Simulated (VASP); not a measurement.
# MnSb with SCAN: from relaxation to properties, part 2 of 2

Wanted: the relaxed cell of MnSb and its properties. The start is a cell from a database of measured crystal structures.

VASP 6.6.1, plane waves and PAW; the level of theory is named at each step.

Still holding for the runs below: The magnetic order is the lowest of the few collinear ones that converged above; longer or canted patterns were not tried.

So far, largest spin moment in the PAW sphere (μB): step 2 (magnetic order: ferromagnetic) 3.77; step 4 (magnetic order: antiferromagnetic, q = (0, 0, 1/2)) 3.79; step 5 (magnetic order: antiferromagnetic, q = (1/2, 1/2, 1/2)) 3.77; step 6 (magnetic order: antiferromagnetic, q = (1/2, 1/2, 0)) 3.70; step 8 (relaxing cell and atoms (SCAN)) 3.74. The relaxed cell has a = 4.130, c = 5.653 Å (conventional setting).

**11. Bands along the symmetry lines (SCAN)**

The mesh alone shows little of the dispersion and can miss band extrema, so KPOINTS_OPT adds a path through the symmetry points after the self-consistent cycle.

Input file INCAR:

```
SYSTEM = MnSb
PREC = Accurate
ENCUT = 400
EDIFF = 1E-06
NELM = 100
ISMEAR = 0
SIGMA = 0.05
LREAL = .FALSE.
ALGO = Normal
METAGGA = SCAN
LASPH = .TRUE.
NBANDS = 39
ISPIN = 2
MAGMOM = 3.743 3.743 -0.153 -0.153
LMAXMIX = 4
LORBIT = 11
LWAVE = .FALSE.
LCHARG = .FALSE.
KPAR = 8
```

Input file POSCAR:

```
MnSb
1.0
    4.1298256902      0.0000000000      0.0000000000
   -2.0649128451      3.5765339609      0.0000000000
    0.0000000000      0.0000000000      5.6532159065
Mn Sb
2 2
Direct
    0.0000000000      0.0000000000      0.0000000000
    0.0000000000      0.0000000000      0.5000000000
    0.3333333333      0.6666666667      0.2500000000
    0.6666666667      0.3333333333      0.7500000000
```

Input file KPOINTS:

```
Automatic mesh
0
Gamma
6 6 4
0 0 0
```

Input file KPOINTS_OPT:

```
Line mode
16
Line-mode
Reciprocal
  0.00000000   0.00000000   0.00000000 GAMMA
  0.50000000   0.00000000   0.00000000 M

  0.50000000   0.00000000   0.00000000 M
  0.33333333   0.33333333   0.00000000 K

  0.33333333   0.33333333   0.00000000 K
  0.00000000   0.00000000   0.00000000 GAMMA

  0.00000000   0.00000000   0.00000000 GAMMA
  0.00000000   0.00000000   0.50000000 A

  0.00000000   0.00000000   0.50000000 A
  0.50000000   0.00000000   0.50000000 L

  0.50000000   0.00000000   0.50000000 L
  0.33333333   0.33333333   0.50000000 H

  0.33333333   0.33333333   0.50000000 H
  0.00000000   0.00000000   0.50000000 A

  0.50000000   0.00000000   0.50000000 L
  0.50000000   0.00000000   0.00000000 M

  0.33333333   0.33333333   0.00000000 K
  0.33333333   0.33333333   0.50000000 H
```

PAW data sets: Mn_pv and Sb (PBE family, release 64).

Run with:

```
mpirun -np 8 vasp_std
```

Run time: 3 min. Hardware: 8 MPI ranks of AMD EPYC 9R45, shared host; peak memory 2.4 GiB.

Spin-orbit coupling is off here; with elements this heavy it splits and shifts levels by tenths of an eV or more.

This step gave:

| Quantity | Value |
| --- | --- |
| bands | 39 |
| pressure | 0.02863 GPa |

Spin up. The electronic bands at the labelled points (eV, zero at the Fermi level; # counts the bands kept):

| point | #11 | #12 | #13 | #14 | #15 | #16 | #17 | #18 |
| --- | --- | --- | --- | --- | --- | --- | --- | --- |
| Γ | -1.31 | 0.24 | 0.24 | 1.94 | 1.94 | 2.72 | 2.94 | 4.29 |
| 0.53 of the way | -2.72 | -1.58 | -1.50 | -0.14 | 1.63 | 2.78 | 3.84 | 5.09 |
| M | -2.78 | -2.77 | -2.76 | -1.51 | 0.26 | 2.98 | 3.36 | 4.47 |
| 0.47 of the way | -2.88 | -2.78 | -2.44 | -0.90 | -0.03 | 1.29 | 2.79 | 4.38 |
| K | -2.78 | -2.50 | -1.26 | -1.26 | -0.27 | -0.27 | 2.00 | 6.69 |
| 0.47 of the way | -2.78 | -2.18 | -1.63 | 0.89 | 1.04 | 1.36 | 3.50 | 5.05 |
| Γ | -1.31 | 0.24 | 0.24 | 1.94 | 1.94 | 2.72 | 2.94 | 4.29 |
| 0.53 of the way | -1.49 | 0.75 | 0.75 | 1.05 | 1.85 | 1.85 | 3.49 | 4.86 |
| A | -0.89 | -0.89 | 1.47 | 1.47 | 1.47 | 1.47 | 4.50 | 4.50 |
| 0.47 of the way | -1.46 | -1.46 | 0.28 | 0.28 | 0.48 | 0.48 | 4.03 | 4.03 |
| L | -3.15 | -3.15 | -0.35 | -0.35 | 0.88 | 0.88 | 4.11 | 4.11 |
| 0.47 of the way | -2.99 | -2.99 | -1.62 | -1.62 | 2.22 | 2.22 | 4.71 | 4.71 |
| H | -2.56 | -2.56 | -2.56 | -2.56 | 3.00 | 3.00 | 5.87 | 5.87 |
| 0.53 of the way | -1.45 | -1.45 | -0.96 | -0.96 | 1.20 | 1.20 | 4.88 | 4.88 |
| A | -0.89 | -0.89 | 1.47 | 1.47 | 1.47 | 1.47 | 4.50 | 4.50 |
| jump to L | -3.15 | -3.15 | -0.35 | -0.35 | 0.88 | 0.88 | 4.11 | 4.11 |
| 0.53 of the way | -3.01 | -2.85 | -1.81 | -0.73 | 1.19 | 1.55 | 3.08 | 3.68 |
| M | -2.78 | -2.77 | -2.76 | -1.51 | 0.26 | 2.98 | 3.36 | 4.47 |
| jump to K | -2.78 | -2.50 | -1.26 | -1.26 | -0.27 | -0.27 | 2.00 | 6.69 |
| 0.53 of the way | -2.80 | -2.80 | -2.09 | -2.09 | 1.45 | 1.45 | 3.73 | 6.86 |
| H | -2.56 | -2.56 | -2.56 | -2.56 | 3.00 | 3.00 | 5.87 | 5.87 |

Of the projections kept (Mn, Sb), the largest for each band there; the rest of the weight can lie on other orbitals:

| point | #11 | #12 | #13 | #14 | #15 | #16 | #17 | #18 |
| --- | --- | --- | --- | --- | --- | --- | --- | --- |
| Γ | Mn 0.95 | Sb 0.73 | Sb 0.73 | Mn 0.51 | Mn 0.51 | Sb 0.96 | Sb 0.60 | Mn 0.60 |
| M | Mn 1.00 | Mn 0.99 | Sb 0.74 | Mn 0.81 | Mn 0.79 | Sb 0.60 | Mn 0.73 | Sb 0.53 |
| K | Mn 0.99 | Sb 0.59 | Mn 0.67 | Mn 0.67 | Mn 0.64 | Mn 0.64 | Mn 0.89 | Sb 0.58 |
| Γ | Mn 0.95 | Sb 0.73 | Sb 0.73 | Mn 0.51 | Mn 0.51 | Sb 0.96 | Sb 0.60 | Mn 0.60 |
| A | Sb 0.59 | Sb 0.59 | Sb 0.55 | Sb 0.55 | Sb 0.55 | Sb 0.55 | Mn 0.62 | Mn 0.62 |
| L | Mn 0.98 | Mn 0.98 | Mn 0.60 | Mn 0.60 | Mn 0.54 | Mn 0.54 | Sb 0.55 | Sb 0.55 |

Spin down. The electronic bands at the labelled points (eV, zero at the Fermi level; # counts the bands kept):

| point | #3 | #4 | #5 | #6 | #7 | #8 | #9 | #10 |
| --- | --- | --- | --- | --- | --- | --- | --- | --- |
| Γ | -2.79 | -0.75 | 0.19 | 0.19 | 0.37 | 0.37 | 0.72 | 0.72 |
| 0.53 of the way | -2.84 | -2.78 | -1.51 | -0.84 | -0.59 | 0.99 | 0.99 | 1.34 |
| M | -3.07 | -2.66 | -2.46 | -2.25 | -0.90 | 0.94 | 1.25 | 1.27 |
| 0.47 of the way | -3.45 | -2.95 | -2.39 | -2.32 | -0.23 | 1.03 | 1.22 | 1.26 |
| K | -3.74 | -2.53 | -2.53 | -2.43 | 0.11 | 1.03 | 1.12 | 1.12 |
| 0.47 of the way | -3.78 | -2.78 | -1.83 | -1.10 | -0.27 | 1.09 | 1.18 | 1.26 |
| Γ | -2.79 | -0.75 | 0.19 | 0.19 | 0.37 | 0.37 | 0.72 | 0.72 |
| 0.53 of the way | -2.52 | -0.92 | -0.92 | -0.71 | 0.57 | 0.57 | 1.38 | 1.38 |
| A | -1.87 | -1.87 | -1.87 | -1.87 | 1.00 | 1.00 | 1.00 | 1.00 |
| 0.47 of the way | -2.11 | -2.11 | -1.49 | -1.49 | 0.66 | 0.66 | 1.10 | 1.10 |
| L | -2.39 | -2.39 | -1.68 | -1.68 | 0.69 | 0.69 | 1.39 | 1.39 |
| 0.47 of the way | -3.37 | -3.37 | -1.35 | -1.35 | 0.77 | 0.77 | 1.33 | 1.33 |
| H | -4.60 | -4.60 | -1.24 | -1.24 | 0.84 | 0.84 | 1.26 | 1.26 |
| 0.53 of the way | -2.52 | -2.52 | -1.38 | -1.38 | 0.74 | 0.74 | 1.06 | 1.06 |
| A | -1.87 | -1.87 | -1.87 | -1.87 | 1.00 | 1.00 | 1.00 | 1.00 |
| jump to L | -2.39 | -2.39 | -1.68 | -1.68 | 0.69 | 0.69 | 1.39 | 1.39 |
| 0.53 of the way | -2.58 | -2.57 | -2.28 | -1.60 | -0.44 | 1.05 | 1.30 | 1.31 |
| M | -3.07 | -2.66 | -2.46 | -2.25 | -0.90 | 0.94 | 1.25 | 1.27 |
| jump to K | -3.74 | -2.53 | -2.53 | -2.43 | 0.11 | 1.03 | 1.12 | 1.12 |
| 0.53 of the way | -4.50 | -3.36 | -1.68 | -1.68 | 0.35 | 1.18 | 1.21 | 1.21 |
| H | -4.60 | -4.60 | -1.24 | -1.24 | 0.84 | 0.84 | 1.26 | 1.26 |

Of the projections kept (Mn, Sb), the largest for each band there; the rest of the weight can lie on other orbitals:

| point | #3 | #4 | #5 | #6 | #7 | #8 | #9 | #10 |
| --- | --- | --- | --- | --- | --- | --- | --- | --- |
| Γ | Mn 0.56 | Mn 0.97 | Sb 0.82 | Sb 0.82 | Mn 0.97 | Mn 0.97 | Mn 0.97 | Mn 0.97 |
| M | Sb 0.83 | Sb 0.81 | Mn 0.54 | Mn 0.64 | Mn 0.95 | Mn 0.98 | Mn 0.99 | Mn 1.00 |
| K | Sb 0.57 | Sb 0.66 | Sb 0.66 | Sb 0.68 | Mn 0.96 | Mn 0.93 | Mn 0.97 | Mn 0.97 |
| Γ | Mn 0.56 | Mn 0.97 | Sb 0.82 | Sb 0.82 | Mn 0.97 | Mn 0.97 | Mn 0.97 | Mn 0.97 |
| A | Mn 0.57 | Mn 0.57 | Mn 0.57 | Mn 0.57 | Mn 0.97 | Mn 0.97 | Mn 0.97 | Mn 0.97 |
| L | Sb 0.55 | Sb 0.55 | Mn 0.59 | Mn 0.59 | Mn 0.94 | Mn 0.94 | Mn 0.98 | Mn 0.98 |

There is no gap at this level.

**12. Density of states (SCAN)**

Here the states are counted by energy and projected on the atoms. The mesh is finer than in the run before.

INCAR: that of step 11 with these lines changed.

```diff
@@ -5,3 +5,3 @@
 NELM = 100
-ISMEAR = 0
+ISMEAR = -5
 SIGMA = 0.05
@@ -19 +19,2 @@
 KPAR = 8
+NEDOS = 2001
```

POSCAR is that of step 11.

Input file KPOINTS:

```
Automatic mesh
0
Gamma
9 9 6
0 0 0
```

Run with:

```
mpirun -np 8 vasp_std
```

The job ended after 1.7 min (8 MPI ranks; peak memory 2.5 GiB; 13 min of CPU time).

With tetrahedra the forces and stress of a metal are not exact derivatives of the energy.

This step gave:

* irreducible k-points: 48
* free energy (TOTEN): -112.2891 eV
* Fermi energy: 8.029 eV
* pressure: 0.4603 GPa
* moment of the cell, from the last line of the log: 7.388 μB
* DOS at the Fermi level: 1.455 states/eV/cell

The density of states has structure finer than the step of the table below, so its rows give means over 0.5 eV, whole bins alone (the curve runs from -12.0 to 5.07 eV). Peaks (eV: height): total up -4.30: 4.54, -3.68: 5.88, -3.29: 8.38, -2.83: 4.66; total down 1.28: 6.33, 1.43: 8.56, 2.28: 6.61, 2.67: 3.82; Mn d up -4.30: 2.89, -3.68: 4.33, -3.29: 6.85, -2.83: 3.77; Mn d down 1.28: 5.02, 1.43: 6.65, 2.28: 5.74, 2.67: 2.74; Sb p up -4.53: 0.345, -4.30: 0.348, -3.83: 0.334, 2.36: 0.340.

States under -12.0 eV and over 5.1 eV are left out. The density of states by energy, zero at the Fermi level; means over each step; 7 of 12 lines; values in states/eV/cell:

| energy (eV) | total up | total down | Mn d up | Mn d down | Sb p up | Sb p down | Mn p up |
| --- | --- | --- | --- | --- | --- | --- | --- |
| -11.5 | 0.316 | 0.306 | 0.00118 | 4.3e-4 | 0.00292 | 0.00244 | 0.00369 |
| -11.0 | 0.452 | 0.455 | 0.00372 | 0.00186 | 0.00486 | 0.00439 | 0.00773 |
| -10.5 | 0.727 | 0.750 | 0.0118 | 0.00617 | 0.00688 | 0.00640 | 0.0166 |
| -10.0 | 1.12 | 1.06 | 0.0433 | 0.0199 | 0.00656 | 0.00581 | 0.0242 |
| -9.5 | 1.05 | 1.17 | 0.0637 | 0.0363 | 0.00529 | 0.00527 | 0.0187 |
| -9.0 | 0.125 | 0.0973 | 0.00545 | 0.00208 | 4.2e-4 | 2.0e-4 | 0.00332 |
| -8.5 | 0 | 0 | 0 | 0 | 0 | 0 | 0 |
| -8.0 | 0 | 0 | 0 | 0 | 0 | 0 | 0 |
| -7.5 | 0 | 0 | 0 | 0 | 0 | 0 | 0 |
| -7.0 | 0 | 0 | 0 | 0 | 0 | 0 | 0 |
| -6.5 | 0.0540 | 0 | 0.00732 | 0 | 0.00859 | 0 | 6.1e-4 |
| -6.0 | 0.937 | 0.00404 | 0.142 | 1.1e-4 | 0.159 | 8.9e-4 | 0.0190 |
| -5.5 | 1.38 | 0.721 | 0.323 | 0.0250 | 0.237 | 0.158 | 0.0311 |
| -5.0 | 1.35 | 0.983 | 0.552 | 0.0418 | 0.182 | 0.231 | 0.0259 |
| -4.5 | 2.92 | 0.876 | 1.74 | 0.0533 | 0.278 | 0.212 | 0.0390 |
| -4.0 | 4.12 | 0.913 | 2.91 | 0.0689 | 0.259 | 0.223 | 0.0564 |
| -3.5 | 6.08 | 0.887 | 4.80 | 0.0852 | 0.206 | 0.224 | 0.0809 |
| -3.0 | 4.03 | 1.38 | 3.33 | 0.179 | 0.118 | 0.366 | 0.0460 |
| -2.5 | 1.65 | 1.86 | 1.17 | 0.345 | 0.102 | 0.499 | 0.0396 |
| -2.0 | 1.31 | 1.49 | 0.740 | 0.360 | 0.141 | 0.379 | 0.0522 |
| -1.5 | 1.19 | 1.85 | 0.622 | 0.581 | 0.148 | 0.431 | 0.0462 |
| -1.0 | 0.955 | 0.808 | 0.394 | 0.313 | 0.152 | 0.156 | 0.0463 |
| -0.5 | 1.04 | 0.470 | 0.369 | 0.259 | 0.187 | 0.0395 | 0.0553 |
| 0.0 | 0.668 | 0.828 | 0.193 | 0.540 | 0.144 | 0.0377 | 0.0407 |
| 0.5 | 0.840 | 0.960 | 0.227 | 0.672 | 0.191 | 0.0207 | 0.0458 |
| 1.0 | 1.01 | 3.08 | 0.244 | 2.31 | 0.258 | 0.0418 | 0.0538 |
| 1.5 | 0.838 | 4.29 | 0.185 | 3.36 | 0.242 | 0.0548 | 0.0367 |
| 2.0 | 0.962 | 2.85 | 0.201 | 2.32 | 0.311 | 0.0745 | 0.0325 |
| 2.5 | 0.678 | 3.14 | 0.131 | 2.42 | 0.234 | 0.141 | 0.0174 |
| 3.0 | 0.118 | 1.55 | 0.0150 | 0.992 | 0.0126 | 0.147 | 0.00522 |
| 3.5 | 0.416 | 1.56 | 0.0368 | 0.902 | 0.0307 | 0.201 | 0.0213 |
| 4.0 | 0.977 | 1.28 | 0.0848 | 0.653 | 0.0919 | 0.233 | 0.0501 |
| 4.5 | 1.30 | 0.317 | 0.106 | 0.133 | 0.144 | 0.0517 | 0.0710 |

The finer mesh and the other smearing move the Fermi level by -0.07 eV from the 6×6×4 run, one measure of the sampling error in the zero of the bands above. Of the states within 0.3 eV of the Fermi level, the largest shares in the PAW spheres are Mn d 49 % and Sb p 12 %. The rest lies in smaller channels or between the spheres.

**13. Electric field gradients (SCAN)**

Field gradients probe how far the charge around each nucleus departs from cubic symmetry; LASPH keeps the non-spherical terms inside the spheres.

Input file INCAR:

```
SYSTEM = MnSb
PREC = Accurate
ENCUT = 400
EDIFF = 1E-07
NELM = 100
ISMEAR = 0
SIGMA = 0.05
LREAL = .FALSE.
ALGO = Normal
METAGGA = SCAN
LASPH = .TRUE.
NBANDS = 31
ISPIN = 2
MAGMOM = 3.743 3.743 -0.153 -0.153
LMAXMIX = 4
LORBIT = 11
LWAVE = .FALSE.
LCHARG = .FALSE.
KPAR = 8
LEFG = .TRUE.
```

POSCAR is that of step 12.

Input file KPOINTS:

```
Automatic mesh
0
Gamma
6 6 4
0 0 0
```

Run with:

```
mpirun -np 8 vasp_std
```

Run time: 52 s. Hardware: 8 MPI ranks; peak memory 2 GiB.

Numbers from this step:

- SCF cycles: 21
- bands: 31
- irreducible k-points: 21
- free energy (TOTEN): -112.2859 eV
- Fermi energy: 8.096 eV
- pressure: 0.02770 GPa
- moment of the cell, from the last line of the log: 7.319 μB

Electric field gradients, by row:

| atom | Vxx (V/Å²) | Vyy (V/Å²) | Vzz (V/Å²) | asymmetry |
| --- | --- | --- | --- | --- |
| Mn1 | 14.39 | 14.38 | -28.77 | 0 |
| Mn2 | 14.39 | 14.38 | -28.77 | 0 |
| Sb3 | -28.84 | -28.84 | 57.69 | 0 |
| Sb4 | -28.84 | -28.84 | 57.69 | 0 |

The largest gradient, 57.69 V/Å², sits on Sb3 and like sites; times the quadrupole moment of a nucleus that has one, it gives the coupling that NMR and NQR see.

**14. Summary of results**

| Item | Value |
| --- | --- |
| relaxed volume | 20.88 Å³/atom |
| relaxed conventional cell a, b, c | 4.130, 4.130, 5.653 Å; angles 90.0, 90.0, 120.0° |
| space group after relaxing, within 0.02 Å | P6_3/mmc (No. 194) |
| moment of the cell (9×9×6 mesh) | 7.39 μB |
| largest site moment (9×9×6 mesh) | 3.77 μB on Mn1 |
| band gap | none, a metal |
| DOS at the Fermi level | 1.46 states/eV/cell |
| largest field gradient Vzz | 57.69 V/Å² on Sb3 |

What this shows: With SCAN, MnSb relaxes to 20.88 Å³/atom in space group P6_3/mmc, comes out as a metal and keeps moments of up to 3.77 μB (9×9×6 mesh). Against the listed cell the volume lies -1.8 % (a +0.2 %, c -2.3 %). Bands along the symmetry lines (SCAN), spin up: Of the bands kept, 5 cross the Fermi level on this path. Bands along the symmetry lines (SCAN), spin down: Of the bands kept, 3 cross the Fermi level on this path. Spin-orbit coupling is left out, and with elements this heavy it would split and shift bands near the Fermi level. The k-sampling is coarse for a metal, so the Fermi level, moments, pressures and the shape of the cell carry errors. Only a few collinear orders were tried, on the cell as listed. No search among competing phases was made, and a listed structure need not be the one stable at ambient conditions. All values are for a static lattice at zero temperature.

[Lines on the potential files, build, host, timing and source positions are cut from VASP's logs without a mark.]

[Logs are printed without paths, hosts, clocks, repeated set-up lines and the standing remarks that a program may print on its own settings, such as how far it seeks lower states.]

[Hosts, paths, dates, database ids (printed as entryN), source tags and the programs' standing remarks are cut or masked in the printed files.]

[A measured line is paired with the nearest computed mode of its activity, which favours agreement.]

[In band tables of VASP the shares of atoms and orbitals are scaled to a sum of 1 inside the atoms' spheres.]
